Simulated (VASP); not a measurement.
# TlBi: equation of state with PBE

The system is TlBi.

```
CELL_PARAMETERS angstrom
3.99171 0.00000 0.00000
0.00000 3.99171 0.00000
0.00000 0.00000 3.99171
ATOMIC_POSITIONS crystal
Bi 0.50000 0.50000 0.50000
Tl 0.00000 0.00000 0.00000
```

The cell comes from a database or a generator and needn't be the stable form of this composition.

```yaml
Program: VASP 6.6.1
Task: equation of state
Functional: PBE
Potentials_or_basis: VASP PAW PBE potentials, release 64 (Bi_d, Tl_d)
Cutoff: 520 eV
k_mesh: 7 × 7 × 7
Occupations: fermi-dirac, width 0.05 eV
Spin: no spin polarisation
```

```
Equilibrium volume                      : 31.66 Å³/atom
Bulk modulus                            : 36 GPa
Pressure derivative of the bulk modulus : 5.4
```

Energy against volume, from the lowest point:
```csv
volume (Å³/atom),energy (meV/atom)
29.893,12.52
30.529,4.85
31.165,0.82
31.801,0.00
32.437,2.01
33.073,6.52
33.710,13.19
```

All runs of the series together: 3.4 min on 1 thread of AMD EPYC 7R13 Processor (Zen 3) (shared host).
